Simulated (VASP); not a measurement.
# LaHg2 (P6/mmm) in VASP: further runs

The runs below take LaHg2 through single point, relaxation of shape and atoms at fixed volume, with PBEsol.

Everything below comes from runs of VASP 6.6.1. Logs are shortened: lines on timing, memory, paths and dates and some standing lists are left out, and cuts for length are marked.

## (1) The cell of the first run

The structure is hexagonal, space group P6/mmm (No. 191). Conventional cell: a = 4.905 Å, b = 4.905 Å, c = 3.162 Å, α = 90.00°, β = 90.00°, γ = 120.00°. Within 4.2 Å of La (site symmetry 6/mmm) lie 2 La at 3.16 Å and 12 Hg at 3.24 Å. Within 3.7 Å of Hg (site symmetry -6m2) lie 5 Hg at 2.83 to 3.16 Å and 6 La at 3.24 Å.

## (2) Single point, PBEsol

The input, INCAR:

```
PREC = Accurate
ENCUT = 520
EDIFF = 1E-7
ISMEAR = -1
SIGMA = 0.05
LREAL = False
LASPH = True
NELM = 60
ALGO = Normal
ISIF = 2
LWAVE = False
LCHARG = True
GGA = PS
LELF = True
LVHAR = True
NBANDS = 24
```

The input, KPOINTS:

```
regular mesh
0
Gamma
  9 9 10
```

The input, POSCAR:

```
LaHg2
1.0
    4.9046803187      0.0000000000      0.0000000000
   -2.4523401594      4.2475777535      0.0000000000
    0.0000000000      0.0000000000      3.1616365426
La Hg
1 2
Direct
    0.0000000000      0.0000000000      0.0000000000
    0.3333333333      0.6666666667      0.5000000000
    0.6666666667      0.3333333333      0.5000000000
```

Potentials or basis: VASP PAW PBE potentials, release 64 (La, Hg).

Command:

```bash
$ cat potpaw_PBE.64/La/POTCAR potpaw_PBE.64/Hg/POTCAR > POTCAR
$ mpirun -np 1 vasp_std > vasp.out
```

OUTCAR:

```text
PREC = Accurate
   ENCUT = 520
   EDIFF = 1E-7
   ISMEAR = -1
   LREAL = False
   LASPH = True
   NELM = 60
   ISIF = 2
   GGA = PS

 ion  position               nearest neighbor table
   1  0.000  0.000  0.000-   2 3.24   3 3.24   2 3.24   3 3.24   3 3.24   3 3.24   2 3.24   2 3.24
                             3 3.24   3 3.24   2 3.24   2 3.24
   2  0.333  0.667  0.500-   3 2.83   3 2.83   3 2.83   1 3.24   1 3.24   1 3.24   1 3.24   1 3.24
                             1 3.24
   3  0.667  0.333  0.500-   2 2.83   2 2.83   2 2.83   1 3.24   1 3.24   1 3.24   1 3.24   1 3.24
                             1 3.24

  LATTYP: Found a hexagonal cell.
 ALAT       =     4.9046803187
 C/A-ratio  =     0.6446162313

  Lattice vectors:

 A1 = (   4.9046803187,   0.0000000000,   0.0000000000)
 A2 = (  -2.4523401594,   4.2475777535,   0.0000000000)
 A3 = (   0.0000000000,   0.0000000000,   3.1616365426)

Analysis of symmetry for initial positions (statically):
=====================================================================
 Subroutine PRICEL returns:
 Original cell was already a primitive cell.

 Routine SETGRP: Setting up the symmetry group for a
 hexagonal supercell.

 Subroutine GETGRP returns: Found 24 space group operations
 (whereof 24 operations were pure point group operations)
 out of a pool of 24 trial point group operations.

The static configuration has the point symmetry D_6h.

Analysis of symmetry for dynamics (positions and initial velocities):
=====================================================================
 Subroutine PRICEL returns:
 Original cell was already a primitive cell.

 Routine SETGRP: Setting up the symmetry group for a
 hexagonal supercell.

 Subroutine GETGRP returns: Found 24 space group operations
 (whereof 24 operations were pure point group operations)
 out of a pool of 24 trial point group operations.

The dynamic configuration has the point symmetry D_6h.

 Subroutine INISYM returns: Found 24 space group operations
 (whereof 24 operations are pure point group operations),
 and found     1 'primitive' translations

----------------------------------------------------------------------------------------

                                     Primitive cell

  volume of cell :      65.8664

  direct lattice vectors                    reciprocal lattice vectors
     4.904680319  0.000000000  0.000000000     0.203886887  0.117714149  0.000000000
    -2.452340159  4.247577753  0.000000000     0.000000000  0.235428298  0.000000000
     0.000000000  0.000000000  3.161636543     0.000000000  0.000000000  0.316291891

  length of vectors
     4.904680319  4.904680319  3.161636543     0.235428298  0.235428298  0.316291891

  position of ions in fractional coordinates (direct lattice)
     0.000000000  0.000000000  0.000000000
     0.333333333  0.666666667  0.500000000
     0.666666667  0.333333333  0.500000000

  ion indices of the primitive-cell ions
   primitive index   ion index
                 1           1
                 2           2
                 3           3

----------------------------------------------------------------------------------------

 KPOINTS: regular mesh

Automatic generation of k-mesh.
 Grid dimensions read from file:
 generate k-points for:    9    9   10

 Generating k-lattice:

  Cartesian coordinates                     Fractional coordinates (reciprocal lattice)
     0.022654099  0.013079350  0.000000000     0.111111111  0.000000000  0.000000000
     0.000000000  0.026158700  0.000000000     0.000000000  0.111111111  0.000000000
     0.000000000  0.000000000  0.031629189     0.000000000  0.000000000  0.100000000

  Length of vectors
     0.026158700  0.026158700  0.031629189

  Shift w.r.t. Gamma in fractional coordinates (k-lattice)
     0.000000000  0.000000000  0.000000000

 Subroutine IBZKPT returns following result:
 ===========================================

 Found     72 irreducible k-points:

 Following reciprocal coordinates:
            Coordinates               Weight
  0.000000  0.000000  0.000000      1.000000
  0.111111  0.000000  0.000000      6.000000
  0.222222  0.000000  0.000000      6.000000
  0.333333  0.000000  0.000000      6.000000
  0.444444  0.000000  0.000000      6.000000
  0.111111  0.111111  0.000000      6.000000
[... 16 lines left out ...]
  0.333333  0.222222  0.100000     24.000000
  0.333333  0.333333  0.100000      4.000000
 [... further k-points ...]
   k-points           NKPTS =     72   k-points in BZ     NKDIM =     72   number of bands    NBANDS=     24
   number of dos      NEDOS =    301   number of ions     NIONS =      3
   total plane-waves  NPLWV =  31104
   dimension x,y,z NGX =    36 NGY =   36 NGZ =   24
   dimension x,y,z NGXF=    72 NGYF=   72 NGZF=   48
   ions per type =               1   2
   NGX,Y,Z   is equivalent  to a cutoff of  12.20, 12.20, 12.62 a.u.
   NGXF,Y,Z  is equivalent  to a cutoff of  24.40, 24.40, 25.24 a.u.
 SYSTEM =  unknown system
   PREC   = accura    normal or accurate (medium, high low for compatibility)
   ISTART =      0    job   : 0-new  1-cont  2-samecut
   ICHARG =      2    charge: 1-file 2-atom 10-const
   ISPIN  =      1    spin polarized calculation?
   LNONCOLLINEAR =      F non collinear calculations
   LSORBIT =      F    spin-orbit coupling
   LASPH  =      T    aspherical Exc in radial PAW
   ENCUT  =  520.0 eV  38.22 Ry    6.18 a.u.   9.12  9.12  5.88*2*pi/ulx,y,z
   NELM   =     60;   NELMIN=  2; NELMDL= -5     # of ELM steps
   EDIFF  = 0.1E-06   stopping-criterion for ELM
   LREAL  =      F    real-space projection
   EDIFFG = 0.1E-05   stopping-criterion for IOM
   NSW    =      0    number of steps for IOM
   IBRION =     -1    ionic relax: 0-MD 1-quasi-New 2-CG
   NFREE  =      0    steps in history (QN), initial steepest desc. (CG)
   ISIF   =      2    stress and relaxation
   ISYM   =      2    0-nonsym 1-usesym 2-fastsym
   POTIM  = 0.5000    time-step for ionic-motion
   TEBEG  =    0.0;   TEEND  =   0.0 temperature during run
   PSTRESS=    0.0 pullay stress
   NELECT =      35.0000    total number of electrons
   NUPDOWN=      -1.0000    fix difference up-down
   EMIN   =  10.00;   EMAX   =-10.00  energy-range for DOS
   EFERMI =   0.00;   METHOD = LEGACY
   ISMEAR =    -1;   SIGMA  =   0.05  broadening in eV -4-tet -1-fermi 0-gaus
   EFERMI_NEDOS =   21; number of points for ismear=-14 and -15
   IALGO  =     38    algorithm
   IMIX   =      4    mixing-type and parameters
     AMIX     =   0.40;   BMIX     =  1.00
     AMIX_MAG =   1.60;   BMIX_MAG =  1.00
  volume/ion in A,a.u.               =      21.96       148.16
  Fermi-wavevector in a.u.,A,eV,Ry     =   1.325998  2.505773 23.922723  1.758271
  Thomas-Fermi vector in A             =   2.455417
   LORBIT       =      0    0 simple, 1 ext, 2 COOP (PROOUT), +10 PAW based schemes
   GGA     = PS    functional components
   LHFCALC =     F    Hartree Fock is set to
   AEXX    =    0.0000 exact exchange contribution
   IVDW    =     0    specifies the selected vdW correction
   LEPSILON=     F    determine dielectric tensor
   LRPA    =     F    only Hartree local field effects (RPA)
 non-spin polarized calculation
  energy-cutoff  :      520.00
  volume of cell :       65.87
 maximum number of plane-waves:      1788
   NGX = 19   NGY = 19   NGZ = 11

 number of electron      34.9999994 magnetization

 Free energy of the ion-electron system (eV)
  ---------------------------------------------------
  ext. energy  EPLUGINS =         0.00000000
  ---------------------------------------------------
  free energy    TOTEN  =        -7.94423412 eV

  energy without entropy =       -7.92852743  energy(sigma->0) =       -7.93638078

 E-fermi :   7.3440     XC(G=0): -11.6971

 val. band max:        7.3301650907   @ k =   0.0000   0.0000   0.3000
 cond. band min:       7.3485881182   @ k =   0.2222   0.0000   0.1000
 fundamental gap:      0.0184230276
 Fermi energy:         7.3439660016

 k-point     1 :       0.0000    0.0000    0.0000
  band No.  band energies     occupation
      1     -25.3722      2.00000
      2      -9.2692      2.00000
      3      -9.2692      2.00000
      4      -7.7647      2.00000
      5      -1.7902      2.00000
      6      -1.3553      2.00000
[... 16 lines left out ...]
     23       9.9671      0.00000
     24       9.9690      0.00000

 k-point     2 :       0.1111    0.0000    0.0000
  band No.  band energies     occupation
      1     -25.3711      2.00000
      2      -9.2974      2.00000
      3      -9.2689      2.00000
      4      -7.7663      2.00000
      5      -1.6175      2.00000
      6      -1.3289      2.00000
[... 16 lines left out ...]
     23       9.9551      0.00000
     24       9.9645      0.00000

 k-point     3 :       0.2222    0.0000    0.0000
  band No.  band energies     occupation
      1     -25.3683      2.00000
      2      -9.3647      2.00000
      3      -9.2682      2.00000
      4      -7.7704      2.00000
      5      -1.3305      2.00000
      6      -1.1108      2.00000
[... 16 lines left out ...]
     23       9.9214      0.00000
     24       9.9582      0.00000

 k-point     4 :       0.3333    0.0000    0.0000
  band No.  band energies     occupation
      1     -25.3652      2.00000
      2      -9.4343      2.00000
      3      -9.2674      2.00000
      4      -7.7753      2.00000
      5      -1.3533      2.00000
      6      -1.1738      2.00000
[... 16 lines left out ...]
     23       9.8467      0.00000
     24       9.8813      0.00000

 k-point     5 :       0.4444    0.0000    0.0000
  band No.  band energies     occupation
      1     -25.3631      2.00000
      2      -9.4762      2.00000
      3      -9.2669      2.00000
      4      -7.7786      2.00000
      5      -1.5090      2.00000
      6      -1.1415      2.00000
[... 451 lines left out ...]
 k-point    22 :       0.2222    0.2222    0.1000
  band No.  band energies     occupation
      1     -25.3277      2.00000
      2      -9.3799      2.00000
      3      -9.2620      2.00000
      4      -8.1043      2.00000
      5      -1.3602      2.00000
      6      -1.1535      2.00000
[... 16 lines left out ...]
     23       9.8530      0.00000
     24       9.8871      0.00000

 k-point    23 :       0.3333    0.2222    0.1000
  band No.  band energies     occupation
      1     -25.3263      2.00000
      2      -9.3852      2.00000
      3      -9.2863      2.00000
      4      -8.1046      2.00000
      5      -1.4549      2.00000
      6      -1.1978      2.00000
[... 16 lines left out ...]
     23       9.7708      0.00000
     24       9.8480      0.00000

 k-point    24 :       0.3333    0.3333    0.1000
  band No.  band energies     occupation
      1     -25.3258      2.00000
      2      -9.3407      2.00000
      3      -9.3407      2.00000
      4      -8.1049      2.00000
      5      -1.4818      2.00000
      6      -1.1397      2.00000
[... 16 lines left out ...]
     23       9.7211      0.00000
     24       9.8602      0.00000

 [... further k-points ...]
[... 5 lines left out ...]
  --------------------------------------------------------------------------------------
  -------------------------------------------------------------------------------------
  Total        4.6523494      4.6523494      4.5125770     -0.0000000     -0.0000000      0.0000000
  in kB      113.1667710    113.1667710    109.7668552     -0.0000000     -0.0000000      0.0000000
  external PRESSURE =     112.0334657 kB  Pullay stress =       0.0000000 kB

 VOLUME and BASIS-vectors are now :
 -----------------------------------------------------------------------------
  energy-cutoff  :      520.00
  volume of cell :       65.87
      direct lattice vectors                 reciprocal lattice vectors
     4.904680319  0.000000000  0.000000000     0.203886887  0.117714149  0.000000000
    -2.452340159  4.247577753  0.000000000     0.000000000  0.235428298  0.000000000
     0.000000000  0.000000000  3.161636543     0.000000000  0.000000000  0.316291891

 POSITION                                       TOTAL-FORCE (eV/Angst)
 -----------------------------------------------------------------------------------
      0.00000      0.00000      0.00000        -0.000000      0.000000     -0.000000
     -0.00000      2.83172      1.58082        -0.000000      0.000000      0.000000
      2.45234      1.41586      1.58082         0.000000     -0.000000     -0.000000
 -----------------------------------------------------------------------------------
    total drift:                                0.000000      0.000000     -0.000000

  FREE ENERGIE OF THE ION-ELECTRON SYSTEM (eV)
  ---------------------------------------------------
  free  energy   TOTEN  =        -7.9442341196 eV

  energy  without entropy=       -7.9285274313  energy(sigma->0) =       -7.93638078
```

Wall time 57 s (1 thread of Intel Xeon 6975P-C (Granite Rapids), shared host); peak memory 0.28 GiB.

What came out:

| Property | Result |
| --- | --- |
| Free energy | -7.9442 eV |
| Pressure | 11.2 GPa |
| Band gap on the k mesh | zero (an odd number of electrons rules out a gap without spin polarisation) |

Levels at points of the mesh, in eV from the Fermi level:
```tsv
k point	band 15	band 16	band 17	band 18	band 19	band 20	band 21	band 22
(0.00, 0.00, 0.00)	-6.91	-1.83	-1.83	-0.94	-0.47	1.92	1.92	2.44
(0.00, 0.00, 0.50)	-4.08	-3.23	0.45	0.45	1.10	1.10	1.58	2.23
```

Caveat: the cell stands under pressure; the PAW data sets were made with another functional, which shifts forces and pressure a little; spin-orbit coupling is left out, which moves the levels of the heavy elements.

(Continued in part 2 of 2.)
